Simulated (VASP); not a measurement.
# TiRh3 (Pm-3m) in VASP: notebook

Runs on TiRh3. Level: r2SCAN. Tasks: single point.

Program: VASP 6.6.1. These are calculated values, not measurements. Logs are shortened: lines on timing, memory, paths and dates and some standing lists are left out, and cuts for length are marked.

## (1) The cell of the first run

Symmetry: Pm-3m, No. 221, cubic system. Conventional cell: a = 3.744 Å, b = 3.744 Å, c = 3.744 Å, α = 90.00°, β = 90.00°, γ = 90.00°. Ti (site symmetry m-3m) has 12 Rh at 2.65 Å within 3.5 Å. Rh (site symmetry 4/mmm) has 4 Ti at 2.65 Å and 8 Rh at 2.65 Å within 3.5 Å.

## (2) Single point, r2SCAN

Contents of POSCAR:

```
TiRh3
1.0
    3.7435360400      0.0000000000      0.0000000000
    0.0000000000      3.7435360400      0.0000000000
    0.0000000000      0.0000000000      3.7435360400
Ti Rh
1 3
Direct
    0.0000000000      0.0000000000      0.0000000000
    0.0000000000      0.5000000000      0.5000000000
    0.5000000000      0.0000000000      0.5000000000
    0.5000000000      0.5000000000      0.0000000000
```

Contents of INCAR.step1:

```
ALGO     = Normal         # electronic algorithm
EDIFF    = 1E-4           # SCF threshold, eV
ENCUT    = 520            # plane-wave cutoff, eV
GGA      = PE             # functional
ISMEAR   = -1             # smearing method
LASPH    = True           # aspherical terms in the spheres
LCHARG   = False          # write CHGCAR
LREAL    = False          # projectors in reciprocal space
LWAVE    = True           # write WAVECAR
NBANDS   = 36             # bands
NELM     = 60             # most SCF steps
PREC     = Accurate       # precision mode
SIGMA    = 0.1            # smearing width, eV
```

Contents of INCAR.step2:

```
ALGO     = Normal         # electronic algorithm
EDIFF    = 1E-6           # SCF threshold, eV
ENCUT    = 520            # plane-wave cutoff, eV
ISIF     = 2              # what is computed and relaxed
ISMEAR   = -1             # smearing method
ISTART   = 1            
LASPH    = True           # aspherical terms in the spheres
LCHARG   = True           # write CHGCAR
LELF     = True           # ELF
LMIXTAU  = True         
LREAL    = False          # projectors in reciprocal space
LVHAR    = True         
LWAVE    = False          # write WAVECAR
METAGGA  = R2SCAN         # meta-GGA
NBANDS   = 36             # bands
NELM     = 60             # most SCF steps
PREC     = Accurate       # precision mode
SIGMA    = 0.1            # smearing width, eV
```

Contents of KPOINTS:

```
k-points
0
Gamma
  9 9 9
```

Potentials or basis: VASP PAW PBE potentials, release 64 (Ti_sv, Rh_pv).

Launch:

```
cat potpaw_PBE.64/Ti_sv/POTCAR potpaw_PBE.64/Rh_pv/POTCAR > POTCAR
cp INCAR.step1 INCAR
mpirun -np 1 vasp_std > vasp.out
cp INCAR.step2 INCAR
mpirun -np 1 vasp_std > vasp.out
```

OUTCAR:

```text
EDIFF = 1E-6
   ENCUT = 520
   ISIF = 2
   ISMEAR = -1
   ISTART = 1
   LASPH = True
   LREAL = False
   METAGGA = R2SCAN
   NELM = 60
   PREC = Accurate

 ion  position               nearest neighbor table
   1  0.000  0.000  0.000-   2 2.65   3 2.65   4 2.65   2 2.65   3 2.65   2 2.65   4 2.65   2 2.65
                             3 2.65   4 2.65   3 2.65   4 2.65
   2  0.000  0.500  0.500-   1 2.65   3 2.65   4 2.65   1 2.65   4 2.65   1 2.65   3 2.65   1 2.65
                             3 2.65   4 2.65   4 2.65   3 2.65
   3  0.500  0.000  0.500-   1 2.65   2 2.65   4 2.65   1 2.65   4 2.65   2 2.65   4 2.65   4 2.65
                             1 2.65   2 2.65   1 2.65   2 2.65
   4  0.500  0.500  0.000-   1 2.65   2 2.65   3 2.65   2 2.65   3 2.65   1 2.65   3 2.65   3 2.65
                             1 2.65   2 2.65   2 2.65   1 2.65

  LATTYP: Found a simple cubic cell.
 ALAT       =     3.7435360400

  Lattice vectors:

 A1 = (   3.7435360400,   0.0000000000,   0.0000000000)
 A2 = (   0.0000000000,   3.7435360400,   0.0000000000)
 A3 = (   0.0000000000,   0.0000000000,   3.7435360400)

Analysis of symmetry for initial positions (statically):
=====================================================================
 Subroutine PRICEL returns:
 Original cell was already a primitive cell.

 Routine SETGRP: Setting up the symmetry group for a
 simple cubic supercell.

 Subroutine GETGRP returns: Found 48 space group operations
 (whereof 48 operations were pure point group operations)
 out of a pool of 48 trial point group operations.

The static configuration has the point symmetry O_h .

Analysis of symmetry for dynamics (positions and initial velocities):
=====================================================================
 Subroutine PRICEL returns:
 Original cell was already a primitive cell.

 Routine SETGRP: Setting up the symmetry group for a
 simple cubic supercell.

 Subroutine GETGRP returns: Found 48 space group operations
 (whereof 48 operations were pure point group operations)
 out of a pool of 48 trial point group operations.

The dynamic configuration has the point symmetry O_h .

 Subroutine INISYM returns: Found 48 space group operations
 (whereof 48 operations are pure point group operations),
 and found     1 'primitive' translations

[... 86 lines left out ...]
   NGX,Y,Z   is equivalent  to a cutoff of  12.43, 12.43, 12.43 a.u.
   NGXF,Y,Z  is equivalent  to a cutoff of  24.87, 24.87, 24.87 a.u.
 SYSTEM =  unknown system
   PREC   = accura    normal or accurate (medium, high low for compatibility)
   ISTART =      1    job   : 0-new  1-cont  2-samecut
   ICHARG =      0    charge: 1-file 2-atom 10-const
   ISPIN  =      1    spin polarized calculation?
   LNONCOLLINEAR =      F non collinear calculations
   LSORBIT =      F    spin-orbit coupling
   LASPH  =      T    aspherical Exc in radial PAW
   ENCUT  =  520.0 eV  38.22 Ry    6.18 a.u.   6.96  6.96  6.96*2*pi/ulx,y,z
   NELM   =     60;   NELMIN=  2; NELMDL=  0     # of ELM steps
   EDIFF  = 0.1E-05   stopping-criterion for ELM
   LREAL  =      F    real-space projection
[... 7 lines left out ...]
   TEBEG  =    0.0;   TEEND  =   0.0 temperature during run
   PSTRESS=    0.0 pullay stress
   NELECT =      57.0000    total number of electrons
   NUPDOWN=      -1.0000    fix difference up-down
   EMIN   =  10.00;   EMAX   =-10.00  energy-range for DOS
   EFERMI =   0.00;   METHOD = LEGACY
   ISMEAR =    -1;   SIGMA  =   0.10  broadening in eV -4-tet -1-fermi 0-gaus
   EFERMI_NEDOS =   21; number of points for ismear=-14 and -15
   IALGO  =     38    algorithm
   IMIX   =      4    mixing-type and parameters
     AMIX     =   0.40;   BMIX     =  1.00
     AMIX_MAG =   1.60;   BMIX_MAG =  1.00
  volume/ion in A,a.u.               =      13.12        88.51
  Fermi-wavevector in a.u.,A,eV,Ry     =   1.683001  3.180411 38.538408  2.832493
  Thomas-Fermi vector in A             =   2.766280
   LORBIT       =      0    0 simple, 1 ext, 2 COOP (PROOUT), +10 PAW based schemes
   METAGGA = R2SCAN    functional components
   LHFCALC =     F    Hartree Fock is set to
   AEXX    =    0.0000 exact exchange contribution
   IVDW    =     0    specifies the selected vdW correction
   LEPSILON=     F    determine dielectric tensor
   LRPA    =     F    only Hartree local field effects (RPA)
 non-spin polarized calculation
  energy-cutoff  :      520.00
  volume of cell :       52.46
 maximum number of plane-waves:      1426
 NGX is ok and might be reduce to    28
   NGX = 13   NGY = 13   NGZ = 13

 number of electron      56.9999985 magnetization

 Free energy of the ion-electron system (eV)
  ---------------------------------------------------
  ext. energy  EPLUGINS =         0.00000000
  ---------------------------------------------------
  free energy    TOTEN  =       -87.90807675 eV

  energy without entropy =      -87.80743010  energy(sigma->0) =      -87.85775342

 E-fermi :  12.2253     XC(G=0): -15.1800

 val. band max:       12.2163993366   @ k =   0.4444   0.0000   0.0000
 cond. band min:      12.2380299687   @ k =   0.3333   0.1111   0.1111
 fundamental gap:      0.0216306321
 Fermi energy:        12.2252622855

 k-point     1 :       0.0000    0.0000    0.0000
  band No.  band energies     occupation
      1     -47.0704      2.00000
      2     -36.0086      2.00000
      3     -36.0086      2.00000
      4     -36.0086      2.00000
      5     -35.6261      2.00000
      6     -35.6261      2.00000
[... 925 lines left out ...]
     35      15.5776      0.00000
     36      18.0588      0.00000

 [... further k-points ...]

------------------------ aborting loop because EDIFF is reached ----------------------------------------

  FORCE on cell =-STRESS in cart. coord.  units (eV):
  Direction    XX          YY          ZZ          XY          YZ          ZX
  --------------------------------------------------------------------------------------
  -------------------------------------------------------------------------------------
  Total        6.3544507      6.3544507      6.3544507     -0.0000000      0.0000000      0.0000000
  in kB      194.0629123    194.0629123    194.0629123     -0.0000000      0.0000000      0.0000000
  external PRESSURE =     194.0629123 kB  Pullay stress =       0.0000000 kB

 VOLUME and BASIS-vectors are now :
 -----------------------------------------------------------------------------
  energy-cutoff  :      520.00
  volume of cell :       52.46
      direct lattice vectors                 reciprocal lattice vectors
     3.743536040  0.000000000  0.000000000     0.267127120  0.000000000  0.000000000
     0.000000000  3.743536040  0.000000000     0.000000000  0.267127120  0.000000000
     0.000000000  0.000000000  3.743536040     0.000000000  0.000000000  0.267127120

 POSITION                                       TOTAL-FORCE (eV/Angst)
 -----------------------------------------------------------------------------------
      0.00000      0.00000      0.00000         0.000000      0.000000      0.000000
      0.00000      1.87177      1.87177         0.000000      0.000000      0.000000
      1.87177      0.00000      1.87177         0.000000      0.000000      0.000000
      1.87177      1.87177      0.00000         0.000000      0.000000      0.000000
 -----------------------------------------------------------------------------------
    total drift:                                0.000000      0.000000      0.000000

  FREE ENERGIE OF THE ION-ELECTRON SYSTEM (eV)
  ---------------------------------------------------
  free  energy   TOTEN  =       -87.9080767526 eV

  energy  without entropy=      -87.8074300955  energy(sigma->0) =      -87.85775342
```

OSZICAR.step1:

```text
N       E                     dE             d eps       ncg     rms          rms(c)
DAV:   1     0.769618613601E+03    0.76962E+03   -0.32930E+04  2520   0.193E+03
DAV:   2     0.100140320414E+02   -0.75960E+03   -0.74115E+03  2568   0.597E+02
DAV:   3    -0.329979662018E+02   -0.43012E+02   -0.40857E+02  3284   0.142E+02
DAV:   4    -0.346223691543E+02   -0.16244E+01   -0.16109E+01  3192   0.236E+01
DAV:   5    -0.346565240710E+02   -0.34155E-01   -0.34145E-01  2936   0.342E+00    0.210E+01
DAV:   6    -0.323721526206E+02    0.22844E+01   -0.92827E+00  3156   0.251E+01    0.953E+00
DAV:   7    -0.325261070863E+02   -0.15395E+00   -0.80360E+00  3128   0.199E+01    0.712E+00
DAV:   8    -0.318532183766E+02    0.67289E+00   -0.14883E+00  3436   0.897E+00    0.206E+00
DAV:   9    -0.318715630379E+02   -0.18345E-01   -0.14229E-01  3312   0.201E+00    0.120E+00
DAV:  10    -0.318600986255E+02    0.11464E-01   -0.78724E-02  3068   0.199E+00    0.230E-01
DAV:  11    -0.318591154538E+02    0.98317E-03   -0.50751E-03  3232   0.536E-01    0.965E-02
DAV:  12    -0.318590195613E+02    0.95893E-04   -0.36691E-04  2460   0.136E-01
   1 F= -.31859020E+02 E0= -.31805177E+02  d E =-.107685E+00
```

Wall time 2.1 min (1 thread of AMD EPYC 9R45 (Zen 5), shared host); peak memory 0.17 GiB.

Results:

| Item | Value |
| --- | --- |
| Free energy | -87.9081 eV |
| Pressure | 19.4 GPa |
| Band gap on the k mesh | zero (an odd number of electrons rules out a gap without spin polarisation) |

Caveat: the cell stands under pressure; the PAW data sets were made with another functional, which shifts forces and pressure a little.

## (3) Single point, r2SCAN

This run uses another cell than the first one, of 13.39 Å³/atom.

Contents of POSCAR:

```
TiRh3
1.0
    3.7698998400      0.0000000000      0.0000000000
    0.0000000000      3.7698998400      0.0000000000
    0.0000000000      0.0000000000      3.7698998400
Ti Rh
1 3
Direct
    0.0000000000      0.0000000000      0.0000000000
    0.0000000000      0.5000000000      0.5000000000
    0.5000000000      0.0000000000      0.5000000000
    0.5000000000      0.5000000000      0.0000000000
```

Contents of INCAR.step1:

```
SYSTEM = TiRh3
PREC     = Accurate       ! precision mode
ENCUT    = 520            ! plane-wave cutoff, eV
ISMEAR   = -1             ! smearing method
SIGMA    = 0.1            ! smearing width, eV
LREAL    = .False.        ! projectors in reciprocal space
LASPH    = .True.         ! aspherical terms in the spheres
NELM     = 80             ! most SCF steps
NBANDS   = 36             ! bands
GGA      = PE             ! functional
ALGO     = Normal         ! electronic algorithm
EDIFF    = 1E-4           ! SCF threshold, eV
LWAVE    = .True.         ! write WAVECAR
LCHARG   = .False.        ! write CHGCAR
```

Contents of INCAR.step2:

```
SYSTEM = TiRh3
PREC     = Accurate       ! precision mode
ENCUT    = 520            ! plane-wave cutoff, eV
EDIFF    = 1E-6           ! SCF threshold, eV
ISMEAR   = -1             ! smearing method
SIGMA    = 0.1            ! smearing width, eV
LREAL    = .False.        ! projectors in reciprocal space
LASPH    = .True.         ! aspherical terms in the spheres
NELM     = 80             ! most SCF steps
ALGO     = Normal         ! electronic algorithm
ISIF     = 2              ! what is computed and relaxed
LWAVE    = .False.        ! write WAVECAR
LCHARG   = .False.        ! write CHGCAR
METAGGA  = R2SCAN         ! meta-GGA
LMIXTAU  = .True.       
NBANDS   = 36             ! bands
ISTART   = 1
```

Contents of KPOINTS:

```
regular mesh
0
Gamma
  9 9 9
  0 0 0
```

Potentials or basis: VASP PAW PBE potentials, release 64 (Ti_sv, Rh_pv).

Launch:

```
cat potpaw_PBE.64/Ti_sv/POTCAR potpaw_PBE.64/Rh_pv/POTCAR > POTCAR
cp INCAR.step1 INCAR
mpirun -np 1 vasp_std > vasp.out
cp INCAR.step2 INCAR
mpirun -np 1 vasp_std > vasp.out
```

Run time: 2.1 min. Hardware: 1 thread of AMD EPYC 9R45 (Zen 5), shared host; peak memory 0.17 GiB.

The run converged. Its results:

```
Free energy            : -88.0200 eV
Pressure               : 12.6 GPa
Band gap on the k mesh : zero (an odd number of electrons rules out a gap without spin polarisation)
```

Levels at points of the mesh, in eV from the Fermi level:
| k point | band 27 | band 28 | band 29 | band 30 | band 31 | band 32 |
| --- | --- | --- | --- | --- | --- | --- |
| (0.00, 0.00, 0.00) | 1.45 | 1.45 | 1.45 | 2.91 | 2.91 | 3.56 |

Caveat: the cell stands under pressure; the PAW data sets were made with another functional, which shifts forces and pressure a little.

(Continued in part 2 of 2.)

The gap in the log of VASP goes by the Fermi energy; the results here count the filled bands.